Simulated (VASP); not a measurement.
# Sr2ZnWO6 (P1) in VASP: further runs, part 2 of 2

VASP 6.6.1. Earlier steps stand in the parts before.

**4. Single point, PBEsol**

The input, INCAR:

```
PREC = Accurate
ENCUT = 520
EDIFF = 1E-6
ISMEAR = 1
SIGMA = 0.15
LREAL = F
LASPH = T
NELM = 120
ALGO = Normal
ISIF = 2
LWAVE = F
LCHARG = F
GGA = PS
NBANDS = 52
GGA_COMPAT = F
```

The input, KPOINTS:

```
Automatic mesh
0
Gamma
  3 3 3
```

The input, POSCAR:

```
Sr2ZnWO6
1.0
    0.0000000000      4.0315330000      4.0315330000
    4.0315330000      0.0000000000      4.0315330000
    4.0315330000      4.0315330000      0.0000000000
Zn W O Sr
1 1 6 2
Direct
    0.4746112707      0.5244717084      0.5010709326
    0.0137871872     -0.0056929957      0.0163675952
    0.7598447042      0.3223032033      0.1984500685
    0.2864906476      0.7141808091      0.2515815944
    0.2473840596      0.7753648550      0.7089236278
    0.7045802428      0.2994363434      0.7361739319
    0.2482155051      0.3066126459      0.6664385483
    0.7279469125      0.8040874278      0.1839176313
    0.2244595294      0.2369971919      0.2696728515
    0.7642726725      0.7149194860      0.7523709963
```

Potentials or basis: VASP PAW PBE potentials, release 64 (Zn, W_sv, O, Sr_sv).

Launch:

```sh
$ cat potpaw_PBE.64/Zn/POTCAR potpaw_PBE.64/W_sv/POTCAR potpaw_PBE.64/O/POTCAR potpaw_PBE.64/Sr_sv/POTCAR > POTCAR
$ mpirun -np 1 vasp_std > vasp.out
```

OUTCAR:

```text
PREC = Accurate
   ENCUT = 520
   EDIFF = 1E-6
   ISMEAR = 1
   LREAL = F
   LASPH = T
   NELM = 120
   ISIF = 2
   GGA = PS

 ion  position               nearest neighbor table
   1  0.475  0.524  0.501-   4 1.78   7 1.82   5 1.85   6 1.88   3 2.06   8 2.17  10 3.32   9 3.32
                            10 3.42   9 3.50  10 3.50   9 3.58   9 3.58  10 3.77
   2  0.014  0.994  0.016-   8 1.98   4 2.06   3 2.10   5 2.14   7 2.26   6 2.38   9 3.29  10 3.36
                            10 3.43   9 3.48  10 3.50   9 3.53   9 3.68  10 3.69
   3  0.760  0.322  0.198-   1 2.06   2 2.10  10 2.40   9 2.65   9 3.13  10 3.32
   4  0.286  0.714  0.252-   1 1.78   2 2.06  10 2.79   9 2.86   9 2.87  10 2.92
   5  0.247  0.775  0.709-   1 1.85   2 2.14   9 2.57  10 2.82  10 2.91   9 3.14
   6  0.705  0.299  0.736-   1 1.88   2 2.38  10 2.61   9 2.83   9 2.90  10 3.13
   7  0.248  0.307  0.666-   1 1.82   2 2.26   9 2.56  10 2.58  10 3.18   9 3.20
   8  0.728  0.804  0.184-   2 1.98   1 2.17  10 2.64   9 2.70   9 3.06  10 3.12
   9  0.224  0.237  0.270-   7 2.56   5 2.57   3 2.65   8 2.70   6 2.83   4 2.86   4 2.87   6 2.90
                             8 3.06   3 3.13   5 3.14   7 3.20   2 3.29   1 3.32   2 3.48   1 3.50
  10  0.764  0.715  0.752-   3 2.40   7 2.58   6 2.61   8 2.64   4 2.79   5 2.82   5 2.91   4 2.92
                             8 3.12   6 3.13   7 3.18   1 3.32   3 3.32   2 3.36   1 3.42   2 3.43

  LATTYP: Found a face centered cubic cell.
 ALAT       =     8.0630660000

  Lattice vectors:

 A1 = (   0.0000000000,   4.0315330000,   4.0315330000)
 A2 = (   4.0315330000,   0.0000000000,   4.0315330000)
 A3 = (   4.0315330000,   4.0315330000,   0.0000000000)

Analysis of symmetry for initial positions (statically):
=====================================================================
 Subroutine PRICEL returns:
 Original cell was already a primitive cell.

 Routine SETGRP: Setting up the symmetry group for a
 face centered cubic supercell.

 Subroutine GETGRP returns: Found  1 space group operations
 (whereof  1 operations were pure point group operations)
 out of a pool of 48 trial point group operations.

The static configuration has the point symmetry C_1 .

[... 147 lines left out ...]
   LRPA    =     F    only Hartree local field effects (RPA)
 non-spin polarized calculation
 Methfessel and Paxton  Order N= 1 SIGMA  =   0.15
  energy-cutoff  :      520.00
  volume of cell :      131.05
 maximum number of plane-waves:      3548
 NGX is ok and might be reduce to    42
   NGX = 21   NGY = 21   NGZ = 21

 number of electron      82.0000011 magnetization

 Free energy of the ion-electron system (eV)
  ---------------------------------------------------
  ext. energy  EPLUGINS =         0.00000000
  ---------------------------------------------------
  free energy    TOTEN  =       -70.12654045 eV

  energy without entropy =      -70.13220506  energy(sigma->0) =      -70.12842865

 E-fermi :   3.3930     XC(G=0): -11.1730

 val. band max:        3.3162676894   @ k =   0.0000   0.0000   0.3333
 cond. band min:       4.3605599293   @ k =   0.0000   0.0000   0.0000
 fundamental gap:      1.0442922398
 Fermi energy:         3.3930468769

 k-point     1 :       0.0000    0.0000    0.0000
  band No.  band energies     occupation
      1     -72.5605      2.00000
      2     -36.6054      2.00000
      3     -36.5853      2.00000
      4     -36.5430      2.00000
      5     -30.0345      2.00000
      6     -29.8849      2.00000
[... 759 lines left out ...]
     51      10.2906      0.00000
     52      10.8598      0.00000

------------------------ aborting loop because EDIFF is reached ----------------------------------------

  FORCE on cell =-STRESS in cart. coord.  units (eV):
  Direction    XX          YY          ZZ          XY          YZ          ZX
  --------------------------------------------------------------------------------------
  -------------------------------------------------------------------------------------
  Total       -9.9265622     -4.8723026     -6.8433189      1.9594939     -1.4203259     -0.1628299
  in kB     -121.3581077    -59.5667875    -83.6636308     23.9559752    -17.3643258     -1.9906926
  external PRESSURE =     -88.1961753 kB  Pullay stress =       0.0000000 kB

 VOLUME and BASIS-vectors are now :
 -----------------------------------------------------------------------------
  energy-cutoff  :      520.00
  volume of cell :      131.05
      direct lattice vectors                 reciprocal lattice vectors
     0.000000000  4.031533000  4.031533000    -0.124022301  0.124022301  0.124022301
     4.031533000  0.000000000  4.031533000     0.124022301 -0.124022301  0.124022301
     4.031533000  4.031533000  0.000000000     0.124022301  0.124022301 -0.124022301

 POSITION                                       TOTAL-FORCE (eV/Angst)
 -----------------------------------------------------------------------------------
      4.13451      3.93350      4.02784        -0.909370      3.202215      1.445756
      4.07457      0.12157      4.06417        -1.068839     -2.990057     -0.350732
      2.09943      3.86340      4.36271        -5.336917      1.889782     -0.781151
      3.89350      2.16926      4.03424         0.506517     -8.909245      0.728075
      5.98396      3.85539      4.12325         5.859022      0.313715      0.305574
      4.17510      5.80845      4.04773        -0.267226      3.415028      0.653876
      3.92289      3.68746      2.23681        -0.133603      1.073588     -6.843631
      3.98317      3.67621      6.17645         0.773593      1.865995      4.070694
      2.04266      1.99211      1.86038         0.284644      0.368561      0.646768
      5.91543      6.11440      5.96341         0.292180     -0.229581      0.124771
 -----------------------------------------------------------------------------------
    total drift:                               -0.000287     -0.000443     -0.000206

  FREE ENERGIE OF THE ION-ELECTRON SYSTEM (eV)
  ---------------------------------------------------
  free  energy   TOTEN  =       -70.1265404474 eV

  energy  without entropy=      -70.1322050613  energy(sigma->0) =      -70.12842865
```

OSZICAR:

```text
N       E                     dE             d eps       ncg     rms          rms(c)
DAV:   1     0.860640861110E+03    0.86064E+03   -0.40690E+04  1456   0.174E+03
DAV:   2     0.159294536406E+02   -0.84471E+03   -0.79767E+03  1608   0.473E+02
DAV:   3    -0.815609484638E+02   -0.97490E+02   -0.95840E+02  1776   0.159E+02
DAV:   4    -0.854629122202E+02   -0.39020E+01   -0.38678E+01  1872   0.308E+01
DAV:   5    -0.856646107719E+02   -0.20170E+00   -0.20151E+00  2280   0.558E+00    0.408E+01
DAV:   6    -0.735083863570E+02    0.12156E+02   -0.83536E+01  1988   0.543E+01    0.263E+01
DAV:   7    -0.713149887857E+02    0.21934E+01   -0.32281E+01  2012   0.571E+01    0.206E+01
DAV:   8    -0.701619918895E+02    0.11530E+01   -0.41802E+00  1996   0.298E+01    0.804E+00
DAV:   9    -0.701854650265E+02   -0.23473E-01   -0.82120E-01  1704   0.482E+00    0.202E+00
DAV:  10    -0.701315703761E+02    0.53895E-01   -0.91874E-02  2024   0.393E+00    0.884E-01
DAV:  11    -0.701262265978E+02    0.53438E-02   -0.32748E-02  2072   0.202E+00    0.304E-01
DAV:  12    -0.701266548162E+02   -0.42822E-03   -0.82450E-03  2028   0.560E-01    0.150E-01
DAV:  13    -0.701265761391E+02    0.78677E-04   -0.88644E-04  1784   0.172E-01    0.981E-02
DAV:  14    -0.701265572985E+02    0.18841E-04   -0.16788E-04  1756   0.760E-02    0.528E-02
DAV:  15    -0.701265401368E+02    0.17162E-04   -0.75850E-05  1992   0.115E-01    0.102E-02
DAV:  16    -0.701265403772E+02   -0.24037E-06   -0.13603E-05  2028   0.344E-02    0.566E-03
DAV:  17    -0.701265404474E+02   -0.70186E-07   -0.22264E-06  1264   0.900E-03
   1 F= -.70126540E+02 E0= -.70128429E+02  d E =0.566461E-02
```

stdout:

```text
POSCAR found type information on POSCAR ZnW O Sr
 POSCAR found :  4 types and      10 ions
 scaLAPACK will be used
 -----------------------------------------------------------------------------
|                                                                             |
|                                                                             |
|     You enforced a specific xc type in the INCAR file but a different       |
|     I HOPE YOU KNOW WHAT YOU ARE DOING!                                     |
|                                                                             |
 -----------------------------------------------------------------------------

 LDA part: xc-table for (Slater+PW92), standard interpolation
 POSCAR, INCAR and KPOINTS ok, starting setup
 FFT: planning ... GRIDC
 FFT: planning ... GRID_SOFT
 FFT: planning ... GRID
 WAVECAR not read
 entering main loop
```

Run time: 3.2 min. Hardware: 1 thread of Intel Xeon 8481C, shared host; peak memory 0.31 GiB.

Results:

```
Free energy            : -70.1265 eV
Pressure               : -8.8 GPa
Largest force          : 8.953 eV/Å
Band gap on the k mesh : 1.04 eV (least direct gap 1.12 eV)
```

Forces on the atoms (eV/Å):
```
Zn  -0.909  3.202  1.446
W   -1.069 -2.990 -0.351
O   -5.337  1.890 -0.781
O    0.507 -8.909  0.728
O    5.859  0.314  0.306
O   -0.267  3.415  0.654
O   -0.134  1.074 -6.844
O    0.774  1.866  4.071
Sr   0.285  0.369  0.647
Sr   0.292 -0.230  0.125
```

Levels at points of the mesh, in eV from the valence-band top:
```csv
k point,band 37,band 38,band 39,band 40,band 41,band 42,band 43,band 44,band 45,band 46
"(0.00, 0.00, 0.00)",-1.04,-0.82,-0.51,-0.25,-0.09,1.04,1.09,1.41,3.58,4.24
```

Caveat: the k points lie up to 0.45 Å⁻¹ apart; the PAW data sets were made with another functional, which shifts forces and pressure a little; spin-orbit coupling is left out, which moves the levels of the heavy elements. A k mesh can miss the band edges.

**5. Overview**

| cell | gap on the mesh (eV) | pressure (GPa) | largest force (eV/Å) |
| --- | --- | --- | --- |
| as given, atomic positions A | 2.85 | 1.1 | 3.99 |
| as given, atomic positions B | 2.25 | 4.2 | 4.81 |
| as given, atomic positions C | 1.04 | -8.8 | 8.95 |

Alike in all rows: task single point; level PBEsol; potentials or basis VASP PAW PBE potentials, release 64 (Zn, W_sv, O, Sr_sv); no spin polarisation; k mesh 3 × 3 × 3; cutoff (eV) 520; smearing methfessel-paxton 0.15 eV.

Caveats: all runs use coarse meshes; the PAW data sets were made with another functional, which shifts forces and pressure a little; spin-orbit coupling is left out, which moves the levels of the heavy elements.

Absolute energies hang on the potentials; compare differences alone.
